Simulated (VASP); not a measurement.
# ThS (Fm-3m) in VASP: notebook

The runs below take ThS through single point, relaxation of the atoms, with PBEsol.

All numbers are computed with VASP 6.6.1; they aren't measurements. Logs are shortened: lines on timing, memory, paths and dates and some standing lists are left out, and cuts for length are marked.

### Step 1. Starting point

The structure is cubic, space group Fm-3m (No. 225). The conventional cell has a = 5.671 Å, b = 5.671 Å, c = 5.671 Å, α = 90.00°, β = 90.00°, γ = 90.00°. Th (site symmetry m-3m) is surrounded by 6 S at 2.84 Å. S (site symmetry m-3m) is surrounded by 6 Th at 2.84 Å.

### Step 2. Single point, PBEsol

File INCAR:

```
SYSTEM = ThS
ALGO = Normal ; EDIFF = 1E-7
ENCUT = 520 ; GGA = PS
ISIF = 2 ; ISMEAR = -1
LASPH = .True. ; LCHARG = .True.
LELF = .True. ; LREAL = .False.
LVHAR = .True. ; LWAVE = .False.
NBANDS = 16 ; NELM = 100
PREC = Accurate ; SIGMA = 0.05
```

File KPOINTS:

```
k-points
0
Gamma
  8 8 8
  0 0 0
```

File POSCAR:

```
ThS
1.0
    0.0000000000      2.8355000000      2.8355000000
    2.8355000000      0.0000000000      2.8355000000
    2.8355000000      2.8355000000      0.0000000000
Th S
1 1
Direct
    0.5000000000      0.5000000000      0.5000000000
    0.0000000000      0.0000000000      0.0000000000
```

Potentials or basis: VASP PAW PBE potentials, release 64 (Th, S).

On the command line:

```console
$ cat potpaw_PBE.64/Th/POTCAR potpaw_PBE.64/S/POTCAR > POTCAR
$ mpirun -np 1 vasp_std > vasp.out
```

OUTCAR:

```text
SYSTEM = ThS
   EDIFF = 1E-7
   ENCUT = 520
   GGA = PS
   ISIF = 2
   ISMEAR = -1
   LASPH = .True.
   LREAL = .False.
   NELM = 100
   PREC = Accurate

 ion  position               nearest neighbor table
   1  0.500  0.500  0.500-   2 2.84   2 2.84   2 2.84   2 2.84   2 2.84   2 2.84
   2  0.000  0.000  0.000-   1 2.84   1 2.84   1 2.84   1 2.84   1 2.84   1 2.84

  LATTYP: Found a face centered cubic cell.
 ALAT       =     5.6710000000

  Lattice vectors:

 A1 = (   0.0000000000,   2.8355000000,   2.8355000000)
 A2 = (   2.8355000000,   0.0000000000,   2.8355000000)
 A3 = (   2.8355000000,   2.8355000000,   0.0000000000)

Analysis of symmetry for initial positions (statically):
=====================================================================
 Subroutine PRICEL returns:
 Original cell was already a primitive cell.

 Routine SETGRP: Setting up the symmetry group for a
 face centered cubic supercell.

 Subroutine GETGRP returns: Found 48 space group operations
 (whereof 48 operations were pure point group operations)
 out of a pool of 48 trial point group operations.

The static configuration has the point symmetry O_h .

Analysis of symmetry for dynamics (positions and initial velocities):
=====================================================================
 Subroutine PRICEL returns:
 Original cell was already a primitive cell.

 Routine SETGRP: Setting up the symmetry group for a
 face centered cubic supercell.

 Subroutine GETGRP returns: Found 48 space group operations
 (whereof 48 operations were pure point group operations)
 out of a pool of 48 trial point group operations.

The dynamic configuration has the point symmetry O_h .

 Subroutine INISYM returns: Found 48 space group operations
 (whereof 48 operations are pure point group operations),
 and found     1 'primitive' translations

----------------------------------------------------------------------------------------

                                     Primitive cell

  volume of cell :      45.5952

  direct lattice vectors                    reciprocal lattice vectors
     0.000000000  2.835500000  2.835500000    -0.176335743  0.176335743  0.176335743
     2.835500000  0.000000000  2.835500000     0.176335743 -0.176335743  0.176335743
     2.835500000  2.835500000  0.000000000     0.176335743  0.176335743 -0.176335743

  length of vectors
     4.010002556  4.010002556  4.010002556     0.305422467  0.305422467  0.305422467

  position of ions in fractional coordinates (direct lattice)
     0.500000000  0.500000000  0.500000000
     0.000000000  0.000000000  0.000000000

[... 73 lines left out ...]
   LASPH  =      T    aspherical Exc in radial PAW
   ENCUT  =  520.0 eV  38.22 Ry    6.18 a.u.   7.46  7.46  7.46*2*pi/ulx,y,z
   NELM   =    100;   NELMIN=  2; NELMDL= -5     # of ELM steps
   EDIFF  = 0.1E-06   stopping-criterion for ELM
   LREAL  =      F    real-space projection
   EDIFFG = 0.1E-05   stopping-criterion for IOM
   NSW    =      0    number of steps for IOM
   IBRION =     -1    ionic relax: 0-MD 1-quasi-New 2-CG
   NFREE  =      0    steps in history (QN), initial steepest desc. (CG)
   ISIF   =      2    stress and relaxation
   ISYM   =      2    0-nonsym 1-usesym 2-fastsym
   POTIM  = 0.5000    time-step for ionic-motion
   TEBEG  =    0.0;   TEEND  =   0.0 temperature during run
   PSTRESS=    0.0 pullay stress
   NELECT =      18.0000    total number of electrons
   NUPDOWN=      -1.0000    fix difference up-down
   EMIN   =  10.00;   EMAX   =-10.00  energy-range for DOS
   EFERMI =   0.00;   METHOD = LEGACY
   ISMEAR =    -1;   SIGMA  =   0.05  broadening in eV -4-tet -1-fermi 0-gaus
   EFERMI_NEDOS =   21; number of points for ismear=-14 and -15
   IALGO  =     38    algorithm
   IMIX   =      4    mixing-type and parameters
     AMIX     =   0.40;   BMIX     =  1.00
     AMIX_MAG =   1.60;   BMIX_MAG =  1.00
  volume/ion in A,a.u.               =      22.80       153.85
  Fermi-wavevector in a.u.,A,eV,Ry     =   1.200953  2.269472 19.623521  1.442288
  Thomas-Fermi vector in A             =   2.336775
   LORBIT       =      0    0 simple, 1 ext, 2 COOP (PROOUT), +10 PAW based schemes
   GGA     = PS    functional components
   LHFCALC =     F    Hartree Fock is set to
   AEXX    =    0.0000 exact exchange contribution
   IVDW    =     0    specifies the selected vdW correction
   LEPSILON=     F    determine dielectric tensor
   LRPA    =     F    only Hartree local field effects (RPA)
 non-spin polarized calculation
  energy-cutoff  :      520.00
  volume of cell :       45.60
 maximum number of plane-waves:      1249
 NGX is ok and might be reduce to    30
   NGX = 15   NGY = 15   NGZ = 15

 number of electron      18.0000001 magnetization

 Free energy of the ion-electron system (eV)
  ---------------------------------------------------
  ext. energy  EPLUGINS =         0.00000000
  ---------------------------------------------------
  free energy    TOTEN  =       -16.37306062 eV

  energy without entropy =      -16.35720664  energy(sigma->0) =      -16.36513363

 E-fermi :   8.9701     XC(G=0): -11.1846

 val. band max:        8.9599172715   @ k =  -0.3750   0.2500   0.1250
 cond. band min:       8.9744566896   @ k =   0.5000   0.1250   0.0000
 fundamental gap:      0.0145394181
 Fermi energy:         8.9700770265

 k-point     1 :       0.0000    0.0000    0.0000
  band No.  band energies     occupation
      1     -30.8960      2.00000
      2      -8.6006      2.00000
      3      -8.6006      2.00000
      4      -8.6006      2.00000
      5      -5.9163      2.00000
      6       4.8444      2.00000
[... 433 lines left out ...]
      3      -9.0469      2.00000
      4      -8.8321      2.00000
      5      -4.2684      2.00000
      6       2.6982      2.00000
[... 8 lines left out ...]
     15      11.4968      0.00000
     16      12.2428      0.00000

 [... further k-points ...]
[... 5 lines left out ...]
  --------------------------------------------------------------------------------------
  -------------------------------------------------------------------------------------
  Total       -0.2580417     -0.2580417     -0.2580417      0.0000000      0.0000000      0.0000000
  in kB       -9.0673744     -9.0673744     -9.0673744      0.0000000      0.0000000      0.0000000
  external PRESSURE =      -9.0673744 kB  Pullay stress =       0.0000000 kB

 VOLUME and BASIS-vectors are now :
 -----------------------------------------------------------------------------
  energy-cutoff  :      520.00
  volume of cell :       45.60
      direct lattice vectors                 reciprocal lattice vectors
     0.000000000  2.835500000  2.835500000    -0.176335743  0.176335743  0.176335743
     2.835500000  0.000000000  2.835500000     0.176335743 -0.176335743  0.176335743
     2.835500000  2.835500000  0.000000000     0.176335743  0.176335743 -0.176335743

 POSITION                                       TOTAL-FORCE (eV/Angst)
 -----------------------------------------------------------------------------------
      2.83550      2.83550      2.83550        -0.000000     -0.000000      0.000000
      0.00000      0.00000      0.00000         0.000000      0.000000      0.000000
 -----------------------------------------------------------------------------------
    total drift:                               -0.000000     -0.000000      0.000000

  FREE ENERGIE OF THE ION-ELECTRON SYSTEM (eV)
  ---------------------------------------------------
  free  energy   TOTEN  =       -16.3730606206 eV

  energy  without entropy=      -16.3572066410  energy(sigma->0) =      -16.36513363
```

It took 15 s on 1 thread of Intel Xeon 6975P-C (Granite Rapids), shared host; peak memory 0.19 GiB.

Results:

* Free energy: -16.3731 eV
* Pressure: -0.9 GPa
* Band gap on the k mesh: none (metal or under the smearing width)

Levels at points of the mesh, in eV from the Fermi level:
```
           k point  band 6  band 7  band 8  band 9  band 10  band 11  band 12  band 13
(0.00, 0.00, 0.00)   -4.13   -4.13   -4.13   -0.59    -0.59    -0.59     0.65     0.65
(0.50, 0.00, 0.00)   -7.06   -5.73   -5.73    0.53     1.21     1.21     2.17     2.17
(0.50, 0.50, 0.00)   -3.86   -3.86   -3.76   -3.00     1.69     1.73     2.07     2.07
```

Caveat: the PAW data sets were made with another functional, which shifts forces and pressure a little; spin-orbit coupling is left out, which moves the levels of the heavy elements.

### Step 3. Relaxation of the atoms, PBEsol

File INCAR:

```
PREC = Accurate
ENCUT = 520
EDIFF = 1E-7
ISMEAR = -1
SIGMA = 0.05
LREAL = False
LASPH = True
NELM = 60
ALGO = Normal
ISIF = 2
LWAVE = False
LCHARG = False
GGA = PS
IBRION = 2
NSW = 80
EDIFFG = -0.01
```

File KPOINTS:

```
Automatic mesh
0
Gamma
  8 8 8
```

POSCAR is that of step 2.

Potentials or basis: VASP PAW PBE potentials, release 64 (Th, S).

On the command line:

```console
$ cat potpaw_PBE.64/Th/POTCAR potpaw_PBE.64/S/POTCAR > POTCAR
$ mpirun -np 1 vasp_std > vasp.out
```

Wall time 13 s (1 thread of Intel Xeon 6975P-C (Granite Rapids), shared host); peak memory 0.18 GiB.

It converged, with:

```
Free energy             : -16.3731 eV
Pressure after relaxing : -0.9 GPa
Band gap on the k mesh  : none (metal or under the smearing width)
```

Final structure:
```cif
data_structure
_symmetry_space_group_name_H-M 'P 1'
_symmetry_Int_Tables_number 1
_cell_length_a 4.0100
_cell_length_b 4.0100
_cell_length_c 4.0100
_cell_angle_alpha 60.000
_cell_angle_beta 60.000
_cell_angle_gamma 60.000
_cell_volume 45.60
loop_
_atom_site_label
_atom_site_type_symbol
_atom_site_fract_x
_atom_site_fract_y
_atom_site_fract_z
_atom_site_occupancy
Th1 Th 0.50000 0.50000 0.50000 1
S1 S 0.00000 0.00000 0.00000 1
```

Levels at points of the mesh, in eV from the Fermi level:
| k point | band 6 | band 7 | band 8 | band 9 | band 10 | band 11 | band 12 | band 13 |
| --- | --- | --- | --- | --- | --- | --- | --- | --- |
| (0.00, 0.00, 0.00) | -4.13 | -4.13 | -4.13 | -0.59 | -0.59 | -0.59 | 0.65 | 0.66 |
| (0.50, 0.00, 0.00) | -7.06 | -5.73 | -5.73 | 0.53 | 1.21 | 1.21 | 2.17 | 2.17 |
| (0.50, 0.50, 0.00) | -3.86 | -3.86 | -3.76 | -3.00 | 1.69 | 1.73 | 2.07 | 2.07 |

Caveat: the relaxation stopped at its first step, so nothing moved; the PAW data sets were made with another functional, which shifts forces and pressure a little; spin-orbit coupling is left out, which moves the levels of the heavy elements.
